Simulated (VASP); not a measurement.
# RbLuSe2 (R-3m) in VASP: a series of runs

RbLuSe2 is run at these levels: PBEsol; tasks: single point.

All numbers are computed with VASP 6.6.1; they aren't measurements. Logs are shortened: lines on timing, memory, paths and dates and some standing lists are left out, and cuts for length are marked.

**1. The cell of the first run**

Symmetry: R-3m, No. 166, trigonal system. Conventional cell: a = 4.129 Å, b = 4.129 Å, c = 23.378 Å, α = 90.00°, β = 90.00°, γ = 120.00°. Rb (site symmetry -3m) has 6 Se at 3.36 Å and 6 Rb at 4.13 Å and 6 Lu at 4.57 Å within 4.6 Å. Within 3.7 Å of Lu (site symmetry -3m) lie 6 Se at 2.83 Å. Within 3.7 Å of Se (site symmetry 3m) lie 3 Lu at 2.83 Å and 3 Rb at 3.36 Å.

**2. Single point, PBEsol (zz strain of -1 %)**

INCAR

```
SYSTEM = RbLuSe2
ALGO = Normal
EDIFF = 1E-7
ENCUT = 520
GGA = PS
ISIF = 2
ISMEAR = -1
LASPH = .True.
LCHARG = .False.
LREAL = .False.
LWAVE = .False.
NBANDS = 31
NELM = 80
PREC = Accurate
SIGMA = 0.03
```

KPOINTS

```
k-points
0
Gamma
  7 7 7
  0 0 0
```

POSCAR

```
RbLuSe2
1.0
    2.0647010171      1.1920556880      7.7926167000
   -2.0647010171      1.1920556880      7.7926167000
    0.0000000000     -2.3841113760      7.7926167000
Rb Lu Se
1 1 2
Direct
    0.0000000000      0.0000000000      0.0000000000
    0.5000000000      0.5000000000      0.5000000000
    0.2317900000      0.2317900000      0.2317900000
    0.7682100000      0.7682100000      0.7682100000
```

Potentials or basis: VASP PAW PBE potentials, release 64 (Rb_sv, Lu, Se).

On the command line:

```console
$ cat potpaw_PBE.64/Rb_sv/POTCAR potpaw_PBE.64/Lu/POTCAR potpaw_PBE.64/Se/POTCAR > POTCAR
$ mpirun -np 1 vasp_std > vasp.out
```

OUTCAR:

```text
SYSTEM = RbLuSe2
   EDIFF = 1E-7
   ENCUT = 520
   GGA = PS
   ISIF = 2
   ISMEAR = -1
   LASPH = .True.
   LREAL = .False.
   NELM = 80
   PREC = Accurate

 ion  position               nearest neighbor table
   1  0.000  0.000  0.000-   4 3.36   3 3.36   4 3.36   4 3.36   3 3.36   3 3.36   2 4.57   2 4.57
                             2 4.57   2 4.57   2 4.57   2 4.57
   2  0.500  0.500  0.500-   3 2.83   4 2.83   3 2.83   3 2.83   4 2.83   4 2.83   1 4.57   1 4.57
                             1 4.57   1 4.57   1 4.57   1 4.57
   3  0.232  0.232  0.232-   2 2.83   2 2.83   2 2.83   1 3.36   1 3.36   1 3.36
   4  0.768  0.768  0.768-   2 2.83   2 2.83   2 2.83   1 3.36   1 3.36   1 3.36

  LATTYP: Found a trigonal (rhomboedric) cell.
 ALAT       =     8.1491632752
 COS(alpha) =     0.8716138131

  Lattice vectors:

 A1 = (   2.0647010171,   1.1920556880,   7.7926167000)
 A2 = (  -2.0647010171,   1.1920556880,   7.7926167000)
 A3 = (   0.0000000000,  -2.3841113760,   7.7926167000)

Analysis of symmetry for initial positions (statically):
=====================================================================
 Subroutine PRICEL returns:
 Original cell was already a primitive cell.

 Routine SETGRP: Setting up the symmetry group for a
 trigonal (rhombohedral) supercell.

 Subroutine GETGRP returns: Found 12 space group operations
 (whereof 12 operations were pure point group operations)
 out of a pool of 12 trial point group operations.

The static configuration has the point symmetry D_3d.

Analysis of symmetry for dynamics (positions and initial velocities):
=====================================================================
 Subroutine PRICEL returns:
 Original cell was already a primitive cell.

 Routine SETGRP: Setting up the symmetry group for a
 trigonal (rhombohedral) supercell.

 Subroutine GETGRP returns: Found 12 space group operations
 (whereof 12 operations were pure point group operations)
 out of a pool of 12 trial point group operations.

The dynamic configuration has the point symmetry D_3d.

 Subroutine INISYM returns: Found 12 space group operations
 (whereof 12 operations are pure point group operations),
 and found     1 'primitive' translations

----------------------------------------------------------------------------------------

                                     Primitive cell

  volume of cell :     115.0769

  direct lattice vectors                    reciprocal lattice vectors
     2.064701017  1.192055688  7.792616700     0.242165813  0.139814497  0.042775533
    -2.064701017  1.192055688  7.792616700    -0.242165813  0.139814497  0.042775533
     0.000000000 -2.384111376  7.792616700     0.000000000 -0.279628994  0.042775533

  length of vectors
     8.149163275  8.149163275  8.149163275     0.282881814  0.282881814  0.282881814

  position of ions in fractional coordinates (direct lattice)
     0.000000000  0.000000000  0.000000000
     0.500000000  0.500000000  0.500000000
     0.231790000  0.231790000  0.231790000
     0.768210000  0.768210000  0.768210000

  ion indices of the primitive-cell ions
   primitive index   ion index
                 1           1
                 2           2
                 3           3
                 4           4

----------------------------------------------------------------------------------------

 KPOINTS: k-points

Automatic generation of k-mesh.
 Grid dimensions read from file:
 generate k-points for:    7    7    7

 Generating k-lattice:

  Cartesian coordinates                     Fractional coordinates (reciprocal lattice)
     0.034595116  0.019973500  0.006110790     0.142857143  0.000000000  0.000000000
    -0.034595116  0.019973500  0.006110790     0.000000000  0.142857143  0.000000000
     0.000000000 -0.039946999  0.006110790     0.000000000  0.000000000  0.142857143

  Length of vectors
     0.040411688  0.040411688  0.040411688

  Shift w.r.t. Gamma in fractional coordinates (k-lattice)
     0.000000000  0.000000000  0.000000000

 Subroutine IBZKPT returns following result:
 ===========================================

 Found     44 irreducible k-points:

 Following reciprocal coordinates:
            Coordinates               Weight
  0.000000  0.000000  0.000000      1.000000
  0.142857  0.000000 -0.000000      6.000000
  0.285714  0.000000 -0.000000      6.000000
  0.428571 -0.000000 -0.000000      6.000000
  0.142857  0.142857 -0.000000      6.000000
  0.285714  0.142857 -0.000000     12.000000
[... 16 lines left out ...]
  0.285714  0.285714  0.142857      6.000000
  0.428571  0.285714  0.142857     12.000000
 [... further k-points ...]
   k-points           NKPTS =     44   k-points in BZ     NKDIM =     44   number of bands    NBANDS=     31
   number of dos      NEDOS =    301   number of ions     NIONS =      4
   total plane-waves  NPLWV = 262144
   dimension x,y,z NGX =    64 NGY =   64 NGZ =   64
   dimension x,y,z NGXF=   128 NGYF=  128 NGZF=  128
   ions per type =               1   1   2
   NGX,Y,Z   is equivalent  to a cutoff of  13.06, 13.06, 13.06 a.u.
   NGXF,Y,Z  is equivalent  to a cutoff of  26.11, 26.11, 26.11 a.u.
 SYSTEM =  RbLuSe2
   PREC   = accura    normal or accurate (medium, high low for compatibility)
   ISTART =      0    job   : 0-new  1-cont  2-samecut
   ICHARG =      2    charge: 1-file 2-atom 10-const
   ISPIN  =      1    spin polarized calculation?
   LNONCOLLINEAR =      F non collinear calculations
   LSORBIT =      F    spin-orbit coupling
   LASPH  =      T    aspherical Exc in radial PAW
   ENCUT  =  520.0 eV  38.22 Ry    6.18 a.u.  15.15 15.15 15.15*2*pi/ulx,y,z
   NELM   =     80;   NELMIN=  2; NELMDL= -5     # of ELM steps
   EDIFF  = 0.1E-06   stopping-criterion for ELM
   LREAL  =      F    real-space projection
   EDIFFG = 0.1E-05   stopping-criterion for IOM
   NSW    =      0    number of steps for IOM
   IBRION =     -1    ionic relax: 0-MD 1-quasi-New 2-CG
   NFREE  =      0    steps in history (QN), initial steepest desc. (CG)
   ISIF   =      2    stress and relaxation
   ISYM   =      2    0-nonsym 1-usesym 2-fastsym
   POTIM  = 0.5000    time-step for ionic-motion
   TEBEG  =    0.0;   TEEND  =   0.0 temperature during run
   PSTRESS=    0.0 pullay stress
   NELECT =      46.0000    total number of electrons
   NUPDOWN=      -1.0000    fix difference up-down
   EMIN   =  10.00;   EMAX   =-10.00  energy-range for DOS
   EFERMI =   0.00;   METHOD = LEGACY
   ISMEAR =    -1;   SIGMA  =   0.03  broadening in eV -4-tet -1-fermi 0-gaus
   EFERMI_NEDOS =   21; number of points for ismear=-14 and -15
   IALGO  =     38    algorithm
   IMIX   =      4    mixing-type and parameters
     AMIX     =   0.40;   BMIX     =  1.00
     AMIX_MAG =   1.60;   BMIX_MAG =  1.00
  volume/ion in A,a.u.               =      28.77       194.14
  Fermi-wavevector in a.u.,A,eV,Ry     =   1.205956  2.278926 19.787349  1.454329
  Thomas-Fermi vector in A             =   2.341637
   LORBIT       =      0    0 simple, 1 ext, 2 COOP (PROOUT), +10 PAW based schemes
   GGA     = PS    functional components
   LHFCALC =     F    Hartree Fock is set to
   AEXX    =    0.0000 exact exchange contribution
   IVDW    =     0    specifies the selected vdW correction
   LEPSILON=     F    determine dielectric tensor
   LRPA    =     F    only Hartree local field effects (RPA)
 non-spin polarized calculation
  energy-cutoff  :      520.00
  volume of cell :      115.08
 maximum number of plane-waves:      3128
 NGX is ok and might be reduce to    64
   NGX = 31   NGY = 31   NGZ = 31

 number of electron      46.0000005 magnetization

 Free energy of the ion-electron system (eV)
  ---------------------------------------------------
  ext. energy  EPLUGINS =         0.00000000
  ---------------------------------------------------
  free energy    TOTEN  =       -20.40331721 eV

  energy without entropy =      -20.40331721  energy(sigma->0) =      -20.40331721

 E-fermi :   2.3366     XC(G=0):  -9.2887

 val. band max:        1.5558868433   @ k =   0.0000   0.0000   0.0000
 cond. band min:       3.4082672153   @ k =  -0.4286  -0.4286   0.1429
 fundamental gap:      1.8523803720
 Fermi energy:         2.3366006737

 k-point     1 :       0.0000    0.0000    0.0000
  band No.  band energies     occupation
      1     -53.9845      2.00000
      2     -24.6899      2.00000
      3     -24.6416      2.00000
      4     -24.6121      2.00000
      5     -24.6121      2.00000
      6     -10.6008      2.00000
[... 23 lines left out ...]
     30       6.7171      0.00000
     31       7.5090      0.00000

 k-point     2 :       0.1429    0.0000   -0.0000
  band No.  band energies     occupation
      1     -53.9842      2.00000
      2     -24.6866      2.00000
      3     -24.6351      2.00000
      4     -24.6263      2.00000
      5     -24.6155      2.00000
      6     -10.5026      2.00000
[... 23 lines left out ...]
     30       7.2256      0.00000
     31       7.9942      0.00000

 k-point     3 :       0.2857    0.0000   -0.0000
  band No.  band energies     occupation
      1     -53.9836      2.00000
      2     -24.6794      2.00000
      3     -24.6626      2.00000
      4     -24.6230      2.00000
      5     -24.6154      2.00000
      6     -10.2711      2.00000
[... 23 lines left out ...]
     30       7.2810      0.00000
     31       7.8521      0.00000

 k-point     4 :       0.4286   -0.0000   -0.0000
  band No.  band energies     occupation
      1     -53.9830      2.00000
      2     -24.6909      2.00000
      3     -24.6723      2.00000
      4     -24.6290      2.00000
      5     -24.6014      2.00000
      6     -10.1776      2.00000
[... 635 lines left out ...]
     30       7.4727      0.00000
     31       7.8371      0.00000

 k-point    23 :       0.2857    0.2857    0.1429
  band No.  band energies     occupation
      1     -53.9842      2.00000
      2     -24.6880      2.00000
      3     -24.6330      2.00000
      4     -24.6269      2.00000
      5     -24.6155      2.00000
      6     -10.5993      2.00000
[... 23 lines left out ...]
     30       7.2579      0.00000
     31       7.8087      0.00000

 k-point    24 :       0.4286    0.2857    0.1429
  band No.  band energies     occupation
      1     -53.9838      2.00000
      2     -24.6822      2.00000
      3     -24.6507      2.00000
      4     -24.6234      2.00000
      5     -24.6195      2.00000
      6     -10.4001      2.00000
[... 23 lines left out ...]
     30       7.2121      0.00000
     31       7.9092      0.00000

 [... further k-points ...]

------------------------ aborting loop because EDIFF is reached ----------------------------------------

  FORCE on cell =-STRESS in cart. coord.  units (eV):
  Direction    XX          YY          ZZ          XY          YZ          ZX
  --------------------------------------------------------------------------------------
  -------------------------------------------------------------------------------------
  Total       -0.5053024     -0.5053024      0.0217053      0.0000000      0.0000000      0.0000000
  in kB       -7.0351542     -7.0351542      0.3021953      0.0000000      0.0000000      0.0000000
  external PRESSURE =      -4.5893710 kB  Pullay stress =       0.0000000 kB

 VOLUME and BASIS-vectors are now :
 -----------------------------------------------------------------------------
  energy-cutoff  :      520.00
  volume of cell :      115.08
      direct lattice vectors                 reciprocal lattice vectors
     2.064701017  1.192055688  7.792616700     0.242165813  0.139814497  0.042775533
    -2.064701017  1.192055688  7.792616700    -0.242165813  0.139814497  0.042775533
     0.000000000 -2.384111376  7.792616700     0.000000000 -0.279628994  0.042775533

 POSITION                                       TOTAL-FORCE (eV/Angst)
 -----------------------------------------------------------------------------------
      0.00000      0.00000      0.00000         0.000000     -0.000000     -0.000000
      0.00000      0.00000     11.68893         0.000000     -0.000000      0.000000
      0.00000      0.00000      5.41875         0.000000      0.000000     -0.089876
      0.00000      0.00000     17.95910         0.000000     -0.000000      0.089876
 -----------------------------------------------------------------------------------
    total drift:                               -0.000000      0.000000     -0.000000

  FREE ENERGIE OF THE ION-ELECTRON SYSTEM (eV)
  ---------------------------------------------------
  free  energy   TOTEN  =       -20.4033172051 eV

  energy  without entropy=      -20.4033172051  energy(sigma->0) =      -20.40331721
```

Wall time 6.2 min (1 thread of Intel Xeon 6975P-C (Granite Rapids), shared host); peak memory 0.67 GiB.

Results:

| Property | Result |
| --- | --- |
| Free energy | -20.4033 eV |
| Pressure | -0.5 GPa |
| Largest force | 0.090 eV/Å |
| Band gap on the k mesh | 1.85 eV (least direct gap 2.62 eV) |

Forces in eV/Å, atoms in the order of the input:
```
Rb   0.000  0.000  0.000
Lu   0.000  0.000  0.000
Se   0.000  0.000 -0.090
Se   0.000  0.000  0.090
```

Levels at points of the mesh, in eV from the valence-band top:
```tsv
k point	band 19	band 20	band 21	band 22	band 23	band 24	band 25	band 26	band 27	band 28
(0.00, 0.00, 0.00)	-1.71	-1.71	-0.31	0.00	0.00	2.62	3.01	3.16	3.16	4.77
```

Caveat: the cell differs from its parent crystal (zz strain of -1 %); the PAW data sets were made with another functional, which shifts forces and pressure a little; spin-orbit coupling is left out, which moves the levels of the heavy elements; an odd mesh through Γ misses points on the zone boundary, where band edges can lie.

[end of part 1 of 2]
